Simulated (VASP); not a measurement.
# HgPd (P4/mmm) in VASP: notebook

The runs below take HgPd through electric field gradients, single point, with PBEsol.

All numbers are computed with VASP 6.6.1; they aren't measurements. Logs are shortened: lines on timing, memory, paths and dates and some standing lists are left out, and cuts for length are marked.

## Step 1: The cell of the first run

It takes space group P4/mmm (No. 123, tetragonal). Conventional cell: a = 3.024 Å, b = 3.024 Å, c = 3.710 Å, α = 90.00°, β = 90.00°, γ = 90.00°. Hg (site symmetry 4/mmm) has 8 Pd at 2.83 Å and 6 Hg at 3.02 to 3.71 Å within 3.8 Å. Within 3.8 Å of Pd (site symmetry 4/mmm) lie 8 Hg at 2.83 Å and 6 Pd at 3.02 to 3.71 Å.

## Step 2: Electric field gradients, PBEsol

Contents of INCAR:

```
PREC = Accurate
ENCUT = 470
EDIFF = 1E-8
ISMEAR = -1
SIGMA = 0.15
LREAL = F
LASPH = T
NELM = 120
ALGO = Normal
ISIF = 2
LWAVE = F
LCHARG = F
GGA = PS
LEFG = T
NBANDS = 26
GGA_COMPAT = F
```

Contents of KPOINTS:

```
Automatic mesh
0
Gamma
  14 14 12
```

Contents of POSCAR:

```
HgPd
1.0
    3.0240462146      0.0000000000      0.0000000000
    0.0000000000      3.0240462146      0.0000000000
    0.0000000000      0.0000000000      3.7097559501
Hg Pd
1 1
Direct
    0.0000000000      0.0000000000      0.0000000000
    0.5000000000      0.5000000000      0.5000000000
```

Potentials or basis: VASP PAW PBE potentials, release 64 (Hg_sv_GW, Pd_sv_GW).

On the command line:

```bash
$ cat potpaw_PBE.64/Hg_sv_GW/POTCAR potpaw_PBE.64/Pd_sv_GW/POTCAR > POTCAR
$ mpirun -np 1 vasp_std > vasp.out
```

OUTCAR:

```text
PREC = Accurate
   ENCUT = 470
   EDIFF = 1E-8
   ISMEAR = -1
   LREAL = F
   LASPH = T
   NELM = 120
   ISIF = 2
   GGA = PS

 ion  position               nearest neighbor table
   1  0.000  0.000  0.000-   2 2.83   2 2.83   2 2.83   2 2.83   2 2.83   2 2.83   2 2.83   2 2.83

   2  0.500  0.500  0.500-   1 2.83   1 2.83   1 2.83   1 2.83   1 2.83   1 2.83   1 2.83   1 2.83

  LATTYP: Found a simple tetragonal cell.
 ALAT       =     3.0240462146
 C/A-ratio  =     1.2267523995

  Lattice vectors:

 A1 = (   3.0240462146,   0.0000000000,   0.0000000000)
 A2 = (   0.0000000000,   3.0240462146,   0.0000000000)
 A3 = (   0.0000000000,   0.0000000000,   3.7097559501)

Analysis of symmetry for initial positions (statically):
=====================================================================
 Subroutine PRICEL returns:
 Original cell was already a primitive cell.

 Routine SETGRP: Setting up the symmetry group for a
 simple tetragonal supercell.

 Subroutine GETGRP returns: Found 16 space group operations
 (whereof 16 operations were pure point group operations)
 out of a pool of 16 trial point group operations.

The static configuration has the point symmetry D_4h.

Analysis of symmetry for dynamics (positions and initial velocities):
=====================================================================
 Subroutine PRICEL returns:
 Original cell was already a primitive cell.

 Routine SETGRP: Setting up the symmetry group for a
 simple tetragonal supercell.

 Subroutine GETGRP returns: Found 16 space group operations
 (whereof 16 operations were pure point group operations)
 out of a pool of 16 trial point group operations.

The dynamic configuration has the point symmetry D_4h.

 Subroutine INISYM returns: Found 16 space group operations
 (whereof 16 operations are pure point group operations),
 and found     1 'primitive' translations

----------------------------------------------------------------------------------------

                                     Primitive cell

  volume of cell :      33.9252

  direct lattice vectors                    reciprocal lattice vectors
[... 121 lines left out ...]
 maximum number of plane-waves:       805
 NGX is ok and might be reduce to    24
   NGX = 11   NGY = 11   NGZ = 13

 number of electron      37.9999993 magnetization

 Free energy of the ion-electron system (eV)
  ---------------------------------------------------
  ext. energy  EPLUGINS =         0.00000000
  ---------------------------------------------------
  free energy    TOTEN  =        -5.60822421 eV

  energy without entropy =       -5.56547762  energy(sigma->0) =       -5.58685091

 E-fermi :   8.4465     XC(G=0): -13.2188

 val. band max:        8.4266573797   @ k =   0.4286   0.1429   0.5000
 cond. band min:       8.4519076564   @ k =   0.3571   0.0714   0.4167
 fundamental gap:      0.0252502767
 Fermi energy:         8.4464503729

 k-point     1 :       0.0000    0.0000    0.0000
  band No.  band energies     occupation
      1    -106.8767      2.00000
      2     -75.6805      2.00000
      3     -55.1613      2.00000
      4     -55.1613      2.00000
      5     -55.1553      2.00000
      6     -41.4855      2.00000
[... 685 lines left out ...]
     25      21.4187      0.00000
     26      22.1702      0.00000

 [... further k-points ...]

------------------------ aborting loop because EDIFF is reached ----------------------------------------

  FORCE on cell =-STRESS in cart. coord.  units (eV):
  Direction    XX          YY          ZZ          XY          YZ          ZX
  --------------------------------------------------------------------------------------
  -------------------------------------------------------------------------------------
  Total       -0.6037764     -0.6037764     -0.6054438      0.0000000      0.0000000      0.0000000
  in kB      -28.5144192    -28.5144192    -28.5931645      0.0000000      0.0000000      0.0000000
  external PRESSURE =     -28.5406677 kB  Pullay stress =       0.0000000 kB

 VOLUME and BASIS-vectors are now :
 -----------------------------------------------------------------------------
  energy-cutoff  :      470.00
  volume of cell :       33.93
      direct lattice vectors                 reciprocal lattice vectors
     3.024046215  0.000000000  0.000000000     0.330682777  0.000000000  0.000000000
     0.000000000  3.024046215  0.000000000     0.000000000  0.330682777  0.000000000
     0.000000000  0.000000000  3.709755950     0.000000000  0.000000000  0.269559511

 POSITION                                       TOTAL-FORCE (eV/Angst)
 -----------------------------------------------------------------------------------
      0.00000      0.00000      0.00000         0.000000      0.000000      0.000000
      1.51202      1.51202      1.85488         0.000000      0.000000      0.000000
 -----------------------------------------------------------------------------------
    total drift:                                0.000000      0.000000     -0.000000

  FREE ENERGIE OF THE ION-ELECTRON SYSTEM (eV)
  ---------------------------------------------------
  free  energy   TOTEN  =        -5.6082242116 eV

  energy  without entropy=       -5.5654776169  energy(sigma->0) =       -5.58685091

 Electric field gradients (V/A^2)
---------------------------------------------------------------------
 ion       V_xx      V_yy      V_zz      V_xy      V_xz      V_yz
---------------------------------------------------------------------
   1      44.784    44.784   -89.569     0.000    -0.000    -0.000
   2     -12.964   -12.964    25.928    -0.000     0.000     0.000
---------------------------------------------------------------------

 Electric field gradients after diagonalization (V/A^2)
 (convention: |V_zz| > |V_xx| > |V_yy|)
----------------------------------------------------------------------
 ion       V_xx      V_yy      V_zz     asymmetry (V_yy - V_xx)/ V_zz
----------------------------------------------------------------------
   1      44.784    44.784   -89.569       0.000
   2     -12.964   -12.964    25.928       0.000
----------------------------------------------------------------------

           NMR quadrupolar parameters

 Cq : quadrupolar parameter    Cq=e*Q*V_zz/h
 eta: asymmetry parameters     (V_yy - V_xx)/ V_zz
 Q  : nuclear electric quadrupole moment in mb (millibarn)
----------------------------------------------------------------------
 ion       Cq(MHz)       eta       Q (mb)
----------------------------------------------------------------------
   1      -0.217       0.000       1.000
   2       0.063       0.000       1.000
----------------------------------------------------------------------
```

Wall time 2 min (1 thread of Intel Xeon Platinum 8488C (Sapphire Rapids), shared host); peak memory 0.37 GiB.

Results:

```
Free energy                             : -5.6082 eV
Pressure                                : -2.9 GPa
Band gap on the k mesh                  : zero (bands 19 and 20 overlap by 3.93 eV)
Largest electric field gradient by atom : Hg -89.6; Pd +25.9 V/Å²
```

Levels at points of the mesh, in eV from the Fermi level:
```csv
k point,band 17,band 18,band 19,band 20,band 21,band 22
"(0.00, 0.00, 0.00)",-1.49,-1.49,-1.34,2.59,8.12,8.12
"(0.50, 0.00, 0.00)",-3.46,-2.44,-1.95,0.25,9.88,10.13
"(0.50, 0.50, 0.00)",-1.64,-0.80,-0.07,-0.07,3.23,6.39
"(0.00, 0.00, 0.50)",-2.37,-2.37,-1.87,-1.52,12.77,12.77
"(0.50, 0.00, 0.50)",-1.52,-1.47,-1.33,-0.87,2.00,4.48
"(0.50, 0.50, 0.50)",-1.67,-0.79,1.60,5.44,5.44,6.43
```

Electric field gradients, principal values (V/Å²):
| atom | least | middle | greatest (by size) |
| --- | --- | --- | --- |
| 1 Hg | 44.784 | 44.784 | -89.569 |
| 2 Pd | -12.964 | -12.964 | 25.928 |

Caveat: without QUAD_EFG the Cq values of the log hold for a quadrupole moment of 1 mb, not for the nuclei; the PAW data sets were made with another functional, which shifts forces and pressure a little; spin-orbit coupling is left out, which moves the levels of the heavy elements.

(Part 1 of 2 ends here.)
